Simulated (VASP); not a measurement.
# ZrCd (P4/nmm) in VASP: further runs

Runs on ZrCd. Level: PBEsol. Tasks: single point, relaxation of cell and atoms.

All numbers are computed with VASP 6.6.1; they aren't measurements. Logs are shortened: lines on timing, memory, paths and dates and some standing lists are left out, and cuts for length are marked.

**1. The cell of the first run**

Symmetry: P4/nmm, No. 129, tetragonal system. The conventional cell has a = 2.905 Å, b = 2.905 Å, c = 8.530 Å, α = 90.00°, β = 90.00°, γ = 90.00°. Zr (site symmetry 4mm) has 8 Zr at 2.90 to 3.01 Å and 4 Cd at 2.99 Å within 3.8 Å. Cd (site symmetry 4mm) has 8 Cd at 2.86 to 2.90 Å and 4 Zr at 2.99 Å within 3.8 Å.

**2. Single point, PBEsol**

The input, INCAR:

```
SYSTEM = ZrCd
PREC = Accurate ; ENCUT = 520
EDIFF = 1E-6 ; ISMEAR = 1
SIGMA = 0.15 ; LREAL = .FALSE.
LASPH = .TRUE. ; NELM = 60
ALGO = Normal ; ISIF = 2
LWAVE = .FALSE. ; LCHARG = .FALSE.
GGA = PS ; NBANDS = 32
```

The input, KPOINTS:

```
Automatic mesh
0
G
  7 7 3
  0 0 0
```

The input, POSCAR:

```
ZrCd
1.0
    2.9049453071      0.0000000000      0.0000000000
    0.0000000000      2.9049453071      0.0000000000
    0.0000000000      0.0000000000      8.5298151261
Zr Cd
2 2
Direct
    0.0000000000      0.5000000000      0.8707131054
    0.5000000000      0.0000000000      0.1292868946
    0.0000000000      0.5000000000      0.3835295994
    0.5000000000      0.0000000000      0.6164704006
```

Potentials or basis: VASP PAW PBE potentials, release 64 (Zr_sv, Cd).

On the command line:

```sh
$ cat potpaw_PBE.64/Zr_sv/POTCAR potpaw_PBE.64/Cd/POTCAR > POTCAR
$ mpirun -np 1 vasp_std > vasp.out
```

OUTCAR:

```text
SYSTEM = ZrCd
   PREC = Accurate
   ENCUT = 520
   EDIFF = 1E-6
   ISMEAR = 1
   LREAL = .FALSE.
   LASPH = .TRUE.
   NELM = 60
   ISIF = 2
   GGA = PS

 ion  position               nearest neighbor table
   1  0.000  0.500  0.871-   4 2.99   4 2.99   4 2.99   4 2.99   2 3.01   2 3.01   2 3.01   2 3.01

   2  0.500  0.000  0.129-   3 2.99   3 2.99   3 2.99   3 2.99   1 3.01   1 3.01   1 3.01   1 3.01

   3  0.000  0.500  0.384-   4 2.86   4 2.86   4 2.86   4 2.86   2 2.99   2 2.99   2 2.99   2 2.99

   4  0.500  0.000  0.616-   3 2.86   3 2.86   3 2.86   3 2.86   1 2.99   1 2.99   1 2.99   1 2.99

  LATTYP: Found a simple tetragonal cell.
 ALAT       =     2.9049453071
 C/A-ratio  =     2.9363083378

  Lattice vectors:

 A1 = (   2.9049453071,   0.0000000000,   0.0000000000)
 A2 = (   0.0000000000,   2.9049453071,   0.0000000000)
 A3 = (   0.0000000000,   0.0000000000,   8.5298151261)

Analysis of symmetry for initial positions (statically):
=====================================================================
 Subroutine PRICEL returns:
 Original cell was already a primitive cell.

 Routine SETGRP: Setting up the symmetry group for a
 simple tetragonal supercell.

 Subroutine GETGRP returns: Found 16 space group operations
 (whereof  8 operations were pure point group operations)
 out of a pool of 16 trial point group operations.

The static configuration has the point symmetry D_2d.
 The point group associated with its full space group is D_4h.

Analysis of symmetry for dynamics (positions and initial velocities):
=====================================================================
 Subroutine PRICEL returns:
 Original cell was already a primitive cell.

 Routine SETGRP: Setting up the symmetry group for a
 simple tetragonal supercell.

 Subroutine GETGRP returns: Found 16 space group operations
 (whereof  8 operations were pure point group operations)
 out of a pool of 16 trial point group operations.

The dynamic configuration has the point symmetry D_2d.
 The point group associated with its full space group is D_4h.

 Subroutine INISYM returns: Found 16 space group operations
 (whereof  8 operations are pure point group operations),
 and found     1 'primitive' translations

----------------------------------------------------------------------------------------

                                     Primitive cell

  volume of cell :      71.9806

  direct lattice vectors                    reciprocal lattice vectors
     2.904945307  0.000000000  0.000000000     0.344240560  0.000000000  0.000000000
     0.000000000  2.904945307  0.000000000     0.000000000  0.344240560  0.000000000
     0.000000000  0.000000000  8.529815126     0.000000000  0.000000000  0.117235835

  length of vectors
     2.904945307  2.904945307  8.529815126     0.344240560  0.344240560  0.117235835

  position of ions in fractional coordinates (direct lattice)
     0.000000000  0.500000000  0.870713105
     0.500000000  0.000000000  0.129286895
     0.000000000  0.500000000  0.383529599
     0.500000000  0.000000000  0.616470401

  ion indices of the primitive-cell ions
   primitive index   ion index
                 1           1
                 2           2
                 3           3
                 4           4

----------------------------------------------------------------------------------------

 KPOINTS: Automatic mesh

Automatic generation of k-mesh.
 Grid dimensions read from file:
 generate k-points for:    7    7    3

 Generating k-lattice:

  Cartesian coordinates                     Fractional coordinates (reciprocal lattice)
     0.049177223  0.000000000  0.000000000     0.142857143  0.000000000  0.000000000
     0.000000000  0.049177223  0.000000000     0.000000000  0.142857143  0.000000000
     0.000000000  0.000000000  0.039078612     0.000000000  0.000000000  0.333333333

  Length of vectors
     0.049177223  0.049177223  0.039078612

  Shift w.r.t. Gamma in fractional coordinates (k-lattice)
     0.000000000  0.000000000  0.000000000

 Subroutine IBZKPT returns following result:
 ===========================================

 Found     20 irreducible k-points:

 Following reciprocal coordinates:
            Coordinates               Weight
  0.000000  0.000000  0.000000      1.000000
  0.142857  0.000000  0.000000      4.000000
  0.285714  0.000000  0.000000      4.000000
  0.428571  0.000000  0.000000      4.000000
  0.142857  0.142857  0.000000      4.000000
  0.285714  0.142857  0.000000      8.000000
[... 12 lines left out ...]
  0.428571  0.285714  0.333333     16.000000
  0.428571  0.428571  0.333333      8.000000
   k-points           NKPTS =     20   k-points in BZ     NKDIM =     20   number of bands    NBANDS=     32
   number of dos      NEDOS =    301   number of ions     NIONS =      4
   total plane-waves  NPLWV =  36864
   dimension x,y,z NGX =    24 NGY =   24 NGZ =   64
   dimension x,y,z NGXF=    48 NGYF=   48 NGZF=  128
   ions per type =               2   2
   NGX,Y,Z   is equivalent  to a cutoff of  13.73, 13.73, 12.47 a.u.
   NGXF,Y,Z  is equivalent  to a cutoff of  27.47, 27.47, 24.95 a.u.
 SYSTEM =  ZrCd
   PREC   = accura    normal or accurate (medium, high low for compatibility)
   ISTART =      0    job   : 0-new  1-cont  2-samecut
   ICHARG =      2    charge: 1-file 2-atom 10-const
   ISPIN  =      1    spin polarized calculation?
   LNONCOLLINEAR =      F non collinear calculations
   LSORBIT =      F    spin-orbit coupling
   LASPH  =      T    aspherical Exc in radial PAW
   ENCUT  =  520.0 eV  38.22 Ry    6.18 a.u.   5.40  5.40 15.86*2*pi/ulx,y,z
   NELM   =     60;   NELMIN=  2; NELMDL= -5     # of ELM steps
   EDIFF  = 0.1E-05   stopping-criterion for ELM
   LREAL  =      F    real-space projection
   EDIFFG = 0.1E-04   stopping-criterion for IOM
   NSW    =      0    number of steps for IOM
   IBRION =     -1    ionic relax: 0-MD 1-quasi-New 2-CG
   NFREE  =      0    steps in history (QN), initial steepest desc. (CG)
   ISIF   =      2    stress and relaxation
   ISYM   =      2    0-nonsym 1-usesym 2-fastsym
   POTIM  = 0.5000    time-step for ionic-motion
   TEBEG  =    0.0;   TEEND  =   0.0 temperature during run
   PSTRESS=    0.0 pullay stress
   NELECT =      48.0000    total number of electrons
   NUPDOWN=      -1.0000    fix difference up-down
   EMIN   =  10.00;   EMAX   =-10.00  energy-range for DOS
   EFERMI =   0.00;   METHOD = LEGACY
   ISMEAR =     1;   SIGMA  =   0.15  broadening in eV -4-tet -1-fermi 0-gaus
   EFERMI_NEDOS =   21; number of points for ismear=-14 and -15
   IALGO  =     38    algorithm
   IMIX   =      4    mixing-type and parameters
     AMIX     =   0.40;   BMIX     =  1.00
     AMIX_MAG =   1.60;   BMIX_MAG =  1.00
  volume/ion in A,a.u.               =      18.00       121.44
  Fermi-wavevector in a.u.,A,eV,Ry     =   1.430266  2.702810 27.832895  2.045660
  Thomas-Fermi vector in A             =   2.550130
   LORBIT       =      0    0 simple, 1 ext, 2 COOP (PROOUT), +10 PAW based schemes
   GGA     = PS    functional components
   LHFCALC =     F    Hartree Fock is set to
   AEXX    =    0.0000 exact exchange contribution
   IVDW    =     0    specifies the selected vdW correction
   LEPSILON=     F    determine dielectric tensor
   LRPA    =     F    only Hartree local field effects (RPA)
 non-spin polarized calculation
 Methfessel and Paxton  Order N= 1 SIGMA  =   0.15
  energy-cutoff  :      520.00
  volume of cell :       71.98
 maximum number of plane-waves:      1955
 NGX is ok and might be reduce to    24
   NGX = 11   NGY = 11   NGZ = 31

 number of electron      47.9999989 magnetization

 Free energy of the ion-electron system (eV)
  ---------------------------------------------------
  ext. energy  EPLUGINS =         0.00000000
  ---------------------------------------------------
  free energy    TOTEN  =       -20.44026262 eV

  energy without entropy =      -20.43317627  energy(sigma->0) =      -20.43790050

 E-fermi :   7.9842     XC(G=0): -12.3554

 val. band max:        7.9600658214   @ k =   0.1429   0.1429   0.3333
 cond. band min:       8.0002546091   @ k =   0.4286   0.1429   0.3333
 fundamental gap:      0.0401887877
 Fermi energy:         7.9842222537

 k-point     1 :       0.0000    0.0000    0.0000
  band No.  band energies     occupation
      1     -40.3128      2.00000
      2     -40.1189      2.00000
      3     -18.8547      2.00000
      4     -18.0046      2.00000
      5     -17.8312      2.00000
      6     -17.8312      2.00000
[... 24 lines left out ...]
     31      13.3320      0.00000
     32      14.2480      0.00000

 k-point     2 :       0.1429    0.0000    0.0000
  band No.  band energies     occupation
      1     -40.2758      2.00000
      2     -40.1002      2.00000
      3     -18.8077      2.00000
      4     -18.2046      2.00000
      5     -17.8793      2.00000
      6     -17.8136      2.00000
[... 24 lines left out ...]
     31      13.5404      0.00000
     32      13.7912      0.00000

 k-point     3 :       0.2857    0.0000    0.0000
  band No.  band energies     occupation
      1     -40.1862      2.00000
      2     -40.0632      2.00000
      3     -18.7892      2.00000
      4     -18.6930      2.00000
      5     -18.2230      2.00000
      6     -17.9370      2.00000
[... 24 lines left out ...]
     31      12.3856      0.00000
     32      13.5292      0.00000

 k-point     4 :       0.4286    0.0000    0.0000
  band No.  band energies     occupation
      1     -40.0953      2.00000
      2     -40.0509      2.00000
      3     -19.0532      2.00000
      4     -19.0340      2.00000
      5     -18.2055      2.00000
      6     -18.0471      2.00000
[... 514 lines left out ...]
     31      12.7733      0.00000
     32      13.4159      0.00000

 k-point    19 :       0.4286    0.2857    0.3333
  band No.  band energies     occupation
      1     -39.9990      2.00000
      2     -39.9709      2.00000
      3     -18.9020      2.00000
      4     -18.9006      2.00000
      5     -18.3543      2.00000
      6     -18.2555      2.00000
[... 24 lines left out ...]
     31      13.4789      0.00000
     32      14.4596      0.00000

 k-point    20 :       0.4286    0.4286    0.3333
  band No.  band energies     occupation
      1     -39.9402      2.00000
      2     -39.9300      2.00000
      3     -18.9441      2.00000
      4     -18.9360      2.00000
      5     -18.5459      2.00000
      6     -18.4986      2.00000
[... 24 lines left out ...]
     31      13.1163      0.00000
     32      13.4274      0.00000

------------------------ aborting loop because EDIFF is reached ----------------------------------------

  FORCE on cell =-STRESS in cart. coord.  units (eV):
  Direction    XX          YY          ZZ          XY          YZ          ZX
  --------------------------------------------------------------------------------------
  -------------------------------------------------------------------------------------
  Total        9.2625406      9.2625406      9.2355865      0.0000000      0.0000000     -0.0000000
  in kB      206.1698558    206.1698558    205.5698996      0.0000000      0.0000000     -0.0000000
  external PRESSURE =     205.9698704 kB  Pullay stress =       0.0000000 kB

 VOLUME and BASIS-vectors are now :
 -----------------------------------------------------------------------------
  energy-cutoff  :      520.00
  volume of cell :       71.98
      direct lattice vectors                 reciprocal lattice vectors
     2.904945307  0.000000000  0.000000000     0.344240560  0.000000000  0.000000000
     0.000000000  2.904945307  0.000000000     0.000000000  0.344240560  0.000000000
     0.000000000  0.000000000  8.529815126     0.000000000  0.000000000  0.117235835

 POSITION                                       TOTAL-FORCE (eV/Angst)
 -----------------------------------------------------------------------------------
      0.00000      1.45247      7.42702         0.000000     -0.000000      0.049099
      1.45247      0.00000      1.10279        -0.000000     -0.000000     -0.049099
      0.00000      1.45247      3.27144        -0.000000      0.000000     -0.029383
      1.45247      0.00000      5.25838         0.000000     -0.000000      0.029383
 -----------------------------------------------------------------------------------
    total drift:                                0.000000      0.000000      0.000000

  FREE ENERGIE OF THE ION-ELECTRON SYSTEM (eV)
  ---------------------------------------------------
  free  energy   TOTEN  =       -20.4402626202 eV

  energy  without entropy=      -20.4331762723  energy(sigma->0) =      -20.43790050
```

Run time: 29 s. Hardware: 1 thread of AMD EPYC 9R45 (Zen 5), shared host; peak memory 0.17 GiB.

What came out:

- Free energy: -20.4403 eV
- Pressure: 20.6 GPa
- Largest force: 0.049 eV/Å
- Band gap on the k mesh: zero (bands 24 and 25 overlap by 0.32 eV)

Forces on the atoms (eV/Å):
```
Zr   0.000  0.000  0.049
Zr   0.000  0.000 -0.049
Cd   0.000  0.000 -0.029
Cd   0.000  0.000  0.029
```

Levels at points of the mesh, in eV from the Fermi level:
```csv
k point,band 20,band 21,band 22,band 23,band 24,band 25,band 26,band 27,band 28,band 29
"(0.00, 0.00, 0.00)",-5.66,-4.48,-2.41,-2.15,-0.57,0.98,2.09,2.34,2.34,4.97
```

Caveat: the cell stands under pressure; the PAW data sets were made with another functional, which shifts forces and pressure a little.

**3. Single point, PBEsol**

This run uses another cell than the first one, of 19.23 Å³/atom.

The input, INCAR:

```
PREC = Accurate
ENCUT = 520
EDIFF = 1E-7
ISMEAR = 1
SIGMA = 0.15
LREAL = False
LASPH = True
NELM = 100
ALGO = Normal
ISIF = 2
LWAVE = False
LCHARG = False
GGA = PS
NBANDS = 32
```

The input, KPOINTS:

```
regular mesh
0
Gamma
  7 7 3
```

The input, POSCAR:

```
ZrCd
1.0
    2.9796557492      0.0000000000      0.0000000000
    0.0000000000      2.9796557492      0.0000000000
    0.0000000000      0.0000000000      8.6648899891
Zr Cd
2 2
Direct
    0.0000000000      0.5000000000      0.8711726861
    0.5000000000      0.0000000000      0.1288273139
    0.0000000000      0.5000000000      0.3830038755
    0.5000000000      0.0000000000      0.6169961245
```

Potentials or basis: VASP PAW PBE potentials, release 64 (Zr_sv, Cd).

On the command line:

```sh
$ cat potpaw_PBE.64/Zr_sv/POTCAR potpaw_PBE.64/Cd/POTCAR > POTCAR
$ mpirun -np 1 vasp_std > vasp.out
```

OUTCAR:

```text
PREC = Accurate
   ENCUT = 520
   EDIFF = 1E-7
   ISMEAR = 1
   LREAL = False
   LASPH = True
   NELM = 100
   ISIF = 2
   GGA = PS

 ion  position               nearest neighbor table
   1  0.000  0.500  0.871-   4 3.05   4 3.05   4 3.05   4 3.05   2 3.07   2 3.07   2 3.07   2 3.07

   2  0.500  0.000  0.129-   3 3.05   3 3.05   3 3.05   3 3.05   1 3.07   1 3.07   1 3.07   1 3.07

   3  0.000  0.500  0.383-   4 2.92   4 2.92   4 2.92   4 2.92   2 3.05   2 3.05   2 3.05   2 3.05

[... 898 lines left out ...]
  Direction    XX          YY          ZZ          XY          YZ          ZX
  --------------------------------------------------------------------------------------
  -------------------------------------------------------------------------------------
  Total        5.0606246      5.0606246      4.9469460      0.0000000      0.0000000      0.0000000
  in kB      105.3948698    105.3948698    103.0273462      0.0000000      0.0000000      0.0000000
  external PRESSURE =     104.6056953 kB  Pullay stress =       0.0000000 kB

 VOLUME and BASIS-vectors are now :
 -----------------------------------------------------------------------------
  energy-cutoff  :      520.00
  volume of cell :       76.93
      direct lattice vectors                 reciprocal lattice vectors
     2.979655749  0.000000000  0.000000000     0.335609240  0.000000000  0.000000000
     0.000000000  2.979655749  0.000000000     0.000000000  0.335609240  0.000000000
     0.000000000  0.000000000  8.664889989     0.000000000  0.000000000  0.115408274

 POSITION                                       TOTAL-FORCE (eV/Angst)
 -----------------------------------------------------------------------------------
      0.00000      1.48983      7.54862         0.000000     -0.000000      0.020469
      1.48983      0.00000      1.11627         0.000000      0.000000     -0.020469
      0.00000      1.48983      3.31869        -0.000000      0.000000     -0.025566
      1.48983      0.00000      5.34620         0.000000      0.000000      0.025566
 -----------------------------------------------------------------------------------
    total drift:                                0.000000      0.000000     -0.000000

  FREE ENERGIE OF THE ION-ELECTRON SYSTEM (eV)
  ---------------------------------------------------
  free  energy   TOTEN  =       -20.9145133603 eV

  energy  without entropy=      -20.9097703988  energy(sigma->0) =      -20.91293237
```

stdout:

```text
POSCAR found type information on POSCAR ZrCd
 POSCAR found :  2 types and       4 ions
 scaLAPACK will be used
 -----------------------------------------------------------------------------
|                                                                             |
|                                                                             |
|     You enforced a specific xc type in the INCAR file but a different       |
|     I HOPE YOU KNOW WHAT YOU ARE DOING!                                     |
|                                                                             |
 -----------------------------------------------------------------------------

 LDA part: xc-table for (Slater+PW92), standard interpolation
 POSCAR, INCAR and KPOINTS ok, starting setup
 FFT: planning ... GRIDC
 FFT: planning ... GRID_SOFT
 FFT: planning ... GRID
 WAVECAR not read
 entering main loop
```

Run time: 32 s. Hardware: 1 thread of AMD EPYC 9R45 (Zen 5), shared host; peak memory 0.17 GiB.

Results:

| Property | Result |
| --- | --- |
| Free energy | -20.9145 eV |
| Pressure | 10.5 GPa |
| Largest force | 0.026 eV/Å |
| Band gap on the k mesh | zero (bands 24 and 25 overlap by 0.35 eV) |

Forces in eV/Å, atoms in the order of the input:
```
Zr   0.000  0.000  0.020
Zr   0.000  0.000 -0.020
Cd   0.000  0.000 -0.026
Cd   0.000  0.000  0.026
```

Caveat: the cell stands under pressure; the PAW data sets were made with another functional, which shifts forces and pressure a little.

[end of part 1 of 2]

The gap in the log of VASP goes by the Fermi energy; the results here count the filled bands.